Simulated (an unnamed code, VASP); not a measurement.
# Two plane-wave programs on Cr3As

```
Cr As
1.0
     3.64267    0.00000    0.00000
     0.00000    3.64267    0.00000
     0.00000    0.00000    3.64267
Cr As
3 1
Cartesian
  0.0000 1.8213 1.8213
  1.8213 0.0000 1.8213
  1.8213 1.8213 0.0000
  0.0000 0.0000 0.0000
```

Alike in both runs: task single point; functional PBE; k mesh 6 × 6 × 6; occupations gaussian, width 0.1 eV; collinear spin.

```csv
,VASP,unnamed code
version,VASP 6.6.1,unnamed code
potentials or method,"VASP PAW PBE potentials, release 64 (Cr_pv, As)","scalar-relativistic, plane waves, PAW"
plane-wave cutoff (eV),520,420
valence electrons in the cell,41,57
```

```csv
,VASP,unnamed code,unnamed code less VASP
gap on the k mesh at the Fermi level (eV),none,none,-
pressure (GPa),4.9,4.8,-0.09
net moment per atom (μB),0.51,0.50,-0.009
size of the moment on the site where the two differ most (μB),0.66,0.63,-0.029
```

Site moments also hang on the region over which each program counts them. A gap of «none» marks a metal or a gap that the smearing closes. The functional is the same, so the differences come from potentials, cutoffs and numerics. The two sets of potentials don't hold the same shells in valence.
